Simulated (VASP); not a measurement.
# CsRuF6 (R-3m) in VASP: single point with r2SCAN+U

Aim: the single point of CsRuF6 with r2SCAN+U.

All numbers are computed with VASP 6.6.1; they aren't measurements. Logs are shortened: lines on timing, memory, paths and dates and some standing lists are left out, and cuts for length are marked.

## Step 1: The cell of the first run

It takes space group R-3m (No. 166, trigonal). Conventional cell: a = 7.967 Å, b = 7.967 Å, c = 7.915 Å, α = 90.00°, β = 90.00°, γ = 120.00°. Within 4.1 Å of Cs (site symmetry -3m) lie 12 F at 3.09 to 3.24 Å and 2 Ru at 3.96 Å. Within 2.5 Å of Ru (site symmetry -3m) lie 6 F at 1.87 Å. F (site symmetry m) has 1 Ru at 1.87 Å within 2.5 Å.

## Step 2: Single point, r2SCAN+U, collinear spin, antiferromagnetic start

Input file POSCAR:

```
CsRuF6
1.0
    7.9674382154      4.6000025984      5.2764252668
    0.0000000000      4.6000025984      5.2764252668
    3.9837191077     -2.3000012992      5.2764252668
Cs Ru F
2 2 12
Direct
    0.7500000000      0.5000000000      0.5000000000
    0.2500000000      0.5000000000      0.5000000000
    0.0000000000      0.0000000000      0.0000000000
    0.5000000000      0.0000000000      0.0000000000
    0.5407386900      0.2487643100      0.9185226200
    0.0407386900      0.2487643100      0.9185226200
    0.5407386900      0.9185226200      0.2487643100
    0.0407386900      0.9185226200      0.2487643100
    0.9592613100      0.0814773800      0.7512356900
    0.4592613100      0.0814773800      0.7512356900
    0.9592613100      0.7512356900      0.0814773800
    0.4592613100      0.7512356900      0.0814773800
    0.2895030000      0.7512356900      0.7512356900
    0.7895030000      0.7512356900      0.7512356900
    0.2104970000      0.2487643100      0.2487643100
    0.7104970000      0.2487643100      0.2487643100
```

Input file INCAR.step1:

```
PREC = Accurate
ENCUT = 520
ISMEAR = -1
SIGMA = 0.05
LREAL = Auto
LASPH = True
NELM = 150
ISPIN = 2
MAGMOM = 0 0 1.82 -1.82 -0.12 0.12 -0.12 0.12 0.12 -0.12 0.12 -0.12 0.12 -0.12 -0.12 0.12
LMAXMIX = 4
LDAU = True
LDAUTYPE = 2
LDAUL = -1 2 -1
LDAUU = 0 1 0
LDAUJ = 0 0 0
NBANDS = 83
GGA = PE
ALGO = Normal
EDIFF = 1E-4
LWAVE = True
LCHARG = False
KPAR = 4
```

Input file INCAR.step2:

```
PREC = Accurate
ENCUT = 520
EDIFF = 1E-6
ISMEAR = -1
SIGMA = 0.05
LREAL = Auto
LASPH = True
NELM = 150
ALGO = Normal
ISIF = 2
LWAVE = False
LCHARG = False
ISPIN = 2
MAGMOM = 0 0 1.82 -1.82 -0.12 0.12 -0.12 0.12 0.12 -0.12 0.12 -0.12 0.12 -0.12 -0.12 0.12
LORBIT = 11
LMAXMIX = 4
LDAU = True
LDAUTYPE = 2
LDAUL = -1 2 -1
LDAUU = 0 1 0
LDAUJ = 0 0 0
LDAUPRINT = 1
METAGGA = R2SCAN
LMIXTAU = True
NBANDS = 83
ISTART = 1
KPAR = 4
```

Input file KPOINTS:

```
Automatic mesh
0
Gamma
  3 6 6
```

Potentials or basis: VASP PAW PBE potentials, release 64 (Cs_sv, Ru_pv, F).

Started as:

```console
cat potpaw_PBE.64/Cs_sv/POTCAR potpaw_PBE.64/Ru_pv/POTCAR potpaw_PBE.64/F/POTCAR > POTCAR
cp INCAR.step1 INCAR
mpirun -np 4 vasp_std > vasp.out
cp INCAR.step2 INCAR
mpirun -np 4 vasp_std > vasp.out
```

OUTCAR:

```text
PREC = Accurate
   ENCUT = 520
   EDIFF = 1E-6
   ISMEAR = -1
   LREAL = Auto
   LASPH = True
   NELM = 150
   ISIF = 2
   ISPIN = 2
   LORBIT = 11
   METAGGA = R2SCAN
   ISTART = 1

 ion  position               nearest neighbor table
   1  0.750  0.500  0.500-
   2  0.250  0.500  0.500-
   3  0.000  0.000  0.000-   6 1.87  11 1.87   9 1.87   8 1.87  13 1.87  16 1.87
   4  0.500  0.000  0.000-   5 1.87  12 1.87  10 1.87   7 1.87  14 1.87  15 1.87
   5  0.541  0.249  0.919-   4 1.87
   6  0.041  0.249  0.919-   3 1.87
   7  0.541  0.919  0.249-   4 1.87
   8  0.041  0.919  0.249-   3 1.87
   9  0.959  0.081  0.751-   3 1.87
  10  0.459  0.081  0.751-   4 1.87
  11  0.959  0.751  0.081-   3 1.87
  12  0.459  0.751  0.081-   4 1.87
  13  0.290  0.751  0.751-   3 1.87
  14  0.790  0.751  0.751-   4 1.87
  15  0.210  0.249  0.249-   4 1.87
  16  0.710  0.249  0.249-   3 1.87
[... 7 lines left out ...]
 A1 = (   0.0000000000,   4.6000025984,   5.2764252668)
 A2 = (  -3.9837191077,  -2.3000012992,   5.2764252668)
 A3 = (   3.9837191077,  -2.3000012992,   5.2764252668)

Analysis of symmetry for initial positions (statically):
=====================================================================
 Subroutine PRICEL returns following result:

  LATTYP: Found a trigonal (rhomboedric) cell.
 ALAT       =     5.3028473299
 COS(alpha) =    -0.1287276536
[... 12 lines left out ...]
 Subroutine GETGRP returns: Found 12 space group operations
 (whereof 12 operations were pure point group operations)
 out of a pool of 12 trial point group operations.

The static configuration has the point symmetry D_3d.

Analysis of symmetry for dynamics (positions and initial velocities):
=====================================================================
 Subroutine PRICEL returns following result:

  LATTYP: Found a trigonal (rhomboedric) cell.
 ALAT       =     5.3028473299
 COS(alpha) =    -0.1287276536
[... 12 lines left out ...]
 Subroutine GETGRP returns: Found 12 space group operations
 (whereof 12 operations were pure point group operations)
 out of a pool of 12 trial point group operations.

The dynamic configuration has the point symmetry D_3d.

Analysis of structural, dynamic, and magnetic symmetry:
=====================================================================
 Subroutine PRICEL returns following result:

  LATTYP: Found a trigonal (rhomboedric) cell.
 ALAT       =     5.3028473299
 COS(alpha) =    -0.1287276536
[... 12 lines left out ...]
 Subroutine GETGRP returns: Found 12 space group operations
 (whereof 12 operations were pure point group operations)
 out of a pool of 12 trial point group operations.

The overall configuration has the point symmetry D_3d.

 Subroutine INISYM returns: Found 12 space group operations
 (whereof 12 operations are pure point group operations),
 and found     2 'primitive' translations

----------------------------------------------------------------------------------------

                                     Primitive cell

  volume of cell :     145.0367

  direct lattice vectors                    reciprocal lattice vectors
    -3.983719108  2.300001299  2.638212633    -0.125510857  0.072463727  0.126348168
     0.000000000 -4.600002598  2.638212633     0.000000000 -0.144927454  0.126348168
[... 158 lines left out ...]
  o =  0.4836  v =  0.0000 -0.8217  0.0000  0.0000  0.5700  0.0000  0.0000  0.0000  0.0000  0.0000      0.0000  0.0000  0.0000  0.0000  0.0000  0.0000  0.0000  0.0000  0.0000  0.0000
  o =  0.4836  v =  0.5700  0.0000 -0.0000 -0.8217  0.0000  0.0000  0.0000  0.0000  0.0000  0.0000      0.0000  0.0000  0.0000  0.0000  0.0000  0.0000  0.0000  0.0000  0.0000  0.0000
  o =  0.9542  v =  0.0000 -0.0000 -1.0000  0.0000 -0.0000  0.0000  0.0000  0.0000  0.0000  0.0000      0.0000  0.0000  0.0000  0.0000  0.0000  0.0000  0.0000  0.0000  0.0000  0.0000
  o =  0.9542  v =  0.0000  0.5700 -0.0000  0.0000  0.8217  0.0000  0.0000  0.0000  0.0000  0.0000      0.0000  0.0000  0.0000  0.0000  0.0000  0.0000  0.0000  0.0000  0.0000  0.0000
  o =  0.9542  v = -0.8217  0.0000 -0.0000 -0.5700  0.0000  0.0000  0.0000  0.0000  0.0000  0.0000      0.0000  0.0000  0.0000  0.0000  0.0000  0.0000  0.0000  0.0000  0.0000  0.0000

atom =   4  type =  2  l = 2

 onsite density matrix

spin component  1

  0.3039  0.0000  0.0000 -0.0918  0.0000
  0.0000  0.3742  0.0000 -0.0000 -0.0918
  0.0000  0.0000  0.2426 -0.0000 -0.0000
 -0.0918 -0.0000 -0.0000  0.3742  0.0000
  0.0000 -0.0918 -0.0000  0.0000  0.3039

spin component  2

  0.8013 -0.0000 -0.0000  0.2204 -0.0000
 -0.0000  0.6365 -0.0000  0.0000  0.2204
 -0.0000 -0.0000  0.9542  0.0000 -0.0000
  0.2204  0.0000  0.0000  0.6365 -0.0000
 -0.0000  0.2204 -0.0000 -0.0000  0.8013

 occupancies and eigenvectors

  o =  0.2407  v =  0.0001 -0.5668 -0.0000  0.0001 -0.8238  0.0000  0.0000  0.0000  0.0000  0.0000      0.0000  0.0000  0.0000  0.0000  0.0000  0.0000  0.0000  0.0000  0.0000  0.0000
  o =  0.2407  v = -0.8238 -0.0001 -0.0000 -0.5668 -0.0001  0.0000  0.0000  0.0000  0.0000  0.0000      0.0000  0.0000  0.0000  0.0000  0.0000  0.0000  0.0000  0.0000  0.0000  0.0000
  o =  0.2426  v = -0.0000 -0.0000  1.0000 -0.0000 -0.0000  0.0000  0.0000  0.0000  0.0000  0.0000      0.0000  0.0000  0.0000  0.0000  0.0000  0.0000  0.0000  0.0000  0.0000  0.0000
  o =  0.4374  v =  0.0000  0.8238  0.0000 -0.0000 -0.5668  0.0000  0.0000  0.0000  0.0000  0.0000      0.0000  0.0000  0.0000  0.0000  0.0000  0.0000  0.0000  0.0000  0.0000  0.0000
  o =  0.4374  v = -0.5668  0.0000  0.0000  0.8238 -0.0000  0.0000  0.0000  0.0000  0.0000  0.0000      0.0000  0.0000  0.0000  0.0000  0.0000  0.0000  0.0000  0.0000  0.0000  0.0000
  o =  0.4836  v =  0.0000  0.0000  0.0000  0.0000  0.0000  0.0000 -0.8217  0.0000 -0.0000  0.5700      0.0000  0.0000  0.0000  0.0000  0.0000  0.0000  0.0000  0.0000  0.0000  0.0000
  o =  0.4836  v =  0.0000  0.0000  0.0000  0.0000  0.0000  0.5700  0.0000  0.0000 -0.8217  0.0000      0.0000  0.0000  0.0000  0.0000  0.0000  0.0000  0.0000  0.0000  0.0000  0.0000
  o =  0.9542  v =  0.0000  0.0000  0.0000  0.0000  0.0000  0.0000 -0.0000 -1.0000  0.0000 -0.0000      0.0000  0.0000  0.0000  0.0000  0.0000  0.0000  0.0000  0.0000  0.0000  0.0000
  o =  0.9542  v =  0.0000  0.0000  0.0000  0.0000  0.0000  0.0000  0.5700 -0.0000  0.0000  0.8217      0.0000  0.0000  0.0000  0.0000  0.0000  0.0000  0.0000  0.0000  0.0000  0.0000
  o =  0.9542  v =  0.0000  0.0000  0.0000  0.0000  0.0000 -0.8217  0.0000  0.0000 -0.5700  0.0000      0.0000  0.0000  0.0000  0.0000  0.0000  0.0000  0.0000  0.0000  0.0000  0.0000

 number of electron     129.9999982 magnetization       0.0000000

 Free energy of the ion-electron system (eV)
  ---------------------------------------------------
  ext. energy  EPLUGINS =         0.00000000
  ---------------------------------------------------
  free energy    TOTEN  =      -174.46482291 eV

  energy without entropy =     -174.46482291  energy(sigma->0) =     -174.46482291

 E-fermi :  -1.1992     XC(G=0):  -8.9253

 val. band max:       -2.5921689780   @ k =   0.3333   0.5000   0.3333
 cond. band min:       0.0825428149   @ k =   0.0000   0.5000   0.0000
 fundamental gap:      2.6747117929
 Fermi energy:        -1.1991537119

 spin component 1

 k-point     1 :       0.0000    0.0000    0.0000
  band No.  band energies     occupation
      1     -48.9313      1.00000
      2     -48.9102      1.00000
      3     -48.9102      1.00000
      4     -46.5060      1.00000
      5     -46.4615      1.00000
      6     -46.4615      1.00000
[... 1269 lines left out ...]
     76       7.4249      0.00000
     77       7.9550      0.00000
 Fermi energy:        -1.1991537119

 spin component 2

 k-point     1 :       0.0000    0.0000    0.0000
  band No.  band energies     occupation
      1     -48.9313      1.00000
      2     -48.9102      1.00000
      3     -48.9102      1.00000
      4     -46.5060      1.00000
      5     -46.4615      1.00000
      6     -46.4615      1.00000
[... 1269 lines left out ...]
     76       7.4249      0.00000
     77       7.9550      0.00000
 [bands above 77 left out]

------------------------ aborting loop because EDIFF is reached ----------------------------------------

  FORCE on cell =-STRESS in cart. coord.  units (eV):
  Direction    XX          YY          ZZ          XY          YZ          ZX
  --------------------------------------------------------------------------------------
  -------------------------------------------------------------------------------------
  Total       -0.0690321     -0.0690321      0.3150715      0.0000000      0.0000000      0.0000000
  in kB       -0.3812888     -0.3812888      1.7402511      0.0000000      0.0000000      0.0000000
  external PRESSURE =       0.3258912 kB  Pullay stress =       0.0000000 kB

 VOLUME and BASIS-vectors are now :
 -----------------------------------------------------------------------------
  energy-cutoff  :      520.00
  volume of cell :      290.07
      direct lattice vectors                 reciprocal lattice vectors
     7.967438215  4.600002598  5.276425267     0.125510857  0.072463727 -0.063174084
     0.000000000  4.600002598  5.276425267    -0.125510857  0.072463727  0.126348168
     3.983719108 -2.300001299  5.276425267     0.000000000 -0.144927454  0.126348168

 POSITION                                       TOTAL-FORCE (eV/Angst)
 -----------------------------------------------------------------------------------
      7.96744      4.60000      9.23374        -0.000000     -0.000000      0.000000
      3.98372      2.30000      6.59553        -0.000000     -0.000000      0.000000
      0.00000      0.00000      0.00000        -0.000000     -0.000000      0.000000
      3.98372      2.30000      2.63821        -0.000000     -0.000000      0.000000
      7.96744      1.51911      9.01227        -0.000000      0.002227      0.016289
      3.98372     -0.78089      6.37406        -0.000000      0.002227      0.016289
[... 8 lines left out ...]
      2.66813      1.54044      3.73584        -0.001929     -0.001114      0.016289
      6.65185      3.84045      6.37406        -0.001929     -0.001114      0.016289
 -----------------------------------------------------------------------------------
    total drift:                                0.000000     -0.000000      0.000000

  FREE ENERGIE OF THE ION-ELECTRON SYSTEM (eV)
  ---------------------------------------------------
  free  energy   TOTEN  =      -174.4648229095 eV

  energy  without entropy=     -174.4648229094  energy(sigma->0) =     -174.46482291

 total charge

# of ion       s       p       d       tot
------------------------------------------
    1        1.847   4.736   0.015   6.597
    2        1.847   4.736   0.015   6.597
    3        0.387   6.436   5.378  12.201
    4        0.387   6.436   5.378  12.201
    5        1.749   4.339   0.000   6.089
    6        1.749   4.339   0.000   6.089
[... 8 lines left out ...]
   15        1.749   4.339   0.000   6.089
   16        1.749   4.339   0.000   6.089
--------------------------------------------------
tot         25.460  74.414  10.787 110.661

 magnetization (x)

# of ion       s       p       d       tot
------------------------------------------
    1        0.000   0.000   0.000   0.000
    2        0.000   0.000   0.000   0.000
    3       -0.004   0.012   2.230   2.238
    4        0.004  -0.012  -2.230  -2.238
    5       -0.001  -0.106   0.000  -0.107
    6        0.001   0.106   0.000   0.107
[... 8 lines left out ...]
   15       -0.001  -0.106   0.000  -0.107
   16        0.001   0.106   0.000   0.107
--------------------------------------------------
tot          0.000   0.000   0.000   0.000
```

Run time: 17 min. Hardware: 4 MPI ranks of AMD EPYC 9R45 (Zen 5), shared host; peak memory 1.1 GiB.

Results:

| Item | Value |
| --- | --- |
| Free energy | -174.4648 eV |
| Pressure | 0.0 GPa |
| Largest force | 0.016 eV/Å |
| Band gap on the k mesh | 2.67 eV |
| Net moment | 0.00 μB per cell |
| Site moments | Cs +0.00; Ru +2.24, -2.24; F -0.11, +0.11 (each value once) μB |
| Valence electrons inside the program's atomic spheres | Cs 6.60; Ru 12.20; F 6.09 |

Forces in eV/Å, atoms in the order of the input:
```
Cs   0.000  0.000  0.000
Cs   0.000  0.000  0.000
Ru   0.000  0.000  0.000
Ru   0.000  0.000  0.000
F    0.000  0.002  0.016
F    0.000  0.002  0.016
F    0.002 -0.001  0.016
F    0.002 -0.001  0.016
F   -0.002  0.001 -0.016
F   -0.002  0.001 -0.016
F    0.000 -0.002 -0.016
F    0.000 -0.002 -0.016
F    0.002  0.001 -0.016
F    0.002  0.001 -0.016
F   -0.002 -0.001  0.016
F   -0.002 -0.001  0.016
```

Stress tensor (GPa, compression positive):
```
-0.04  0.00  0.00
 0.00 -0.04  0.00
 0.00  0.00  0.17
```

Levels at points of the mesh, in eV from the valence-band top:
Spin up:
```tsv
k point	band 61	band 62	band 63	band 64	band 65	band 66	band 67	band 68	band 69	band 70
(0.00, 0.00, 0.00)	-1.21	-1.02	-0.04	-0.04	-0.02	2.68	2.70	2.70	4.05	4.51
(0.00, 0.50, 0.00)	-1.16	-1.08	-0.06	-0.02	0.00	2.67	2.70	2.72	4.05	4.51
```
Spin down:
```csv
k point,band 61,band 62,band 63,band 64,band 65,band 66,band 67,band 68,band 69,band 70
"(0.00, 0.00, 0.00)",-1.21,-1.02,-0.04,-0.04,-0.02,2.68,2.70,2.70,4.05,4.51
"(0.00, 0.50, 0.00)",-1.16,-1.08,-0.06,-0.02,0.00,2.67,2.70,2.72,4.05,4.51
```

Eigenvalues of the final occupation matrices:
| site | spin | trace | eigenvalues |
| --- | --- | --- | --- |
| site 3 d | 1 | 3.83 | 0.48 0.48 0.95 0.95 0.95 |
| site 3 d | 2 | 1.60 | 0.24 0.24 0.24 0.44 0.44 |
| site 4 d | 1 | 1.60 | 0.24 0.24 0.24 0.44 0.44 |
| site 4 d | 2 | 3.83 | 0.48 0.48 0.95 0.95 0.95 |

Caveat: the PAW data sets were made with another functional, which shifts forces and pressure a little; spin-orbit coupling is left out, which moves the levels of the heavy elements; an odd mesh through Γ misses points on the zone boundary, where band edges can lie. The state reached can hang on the start; a lower one may exist.
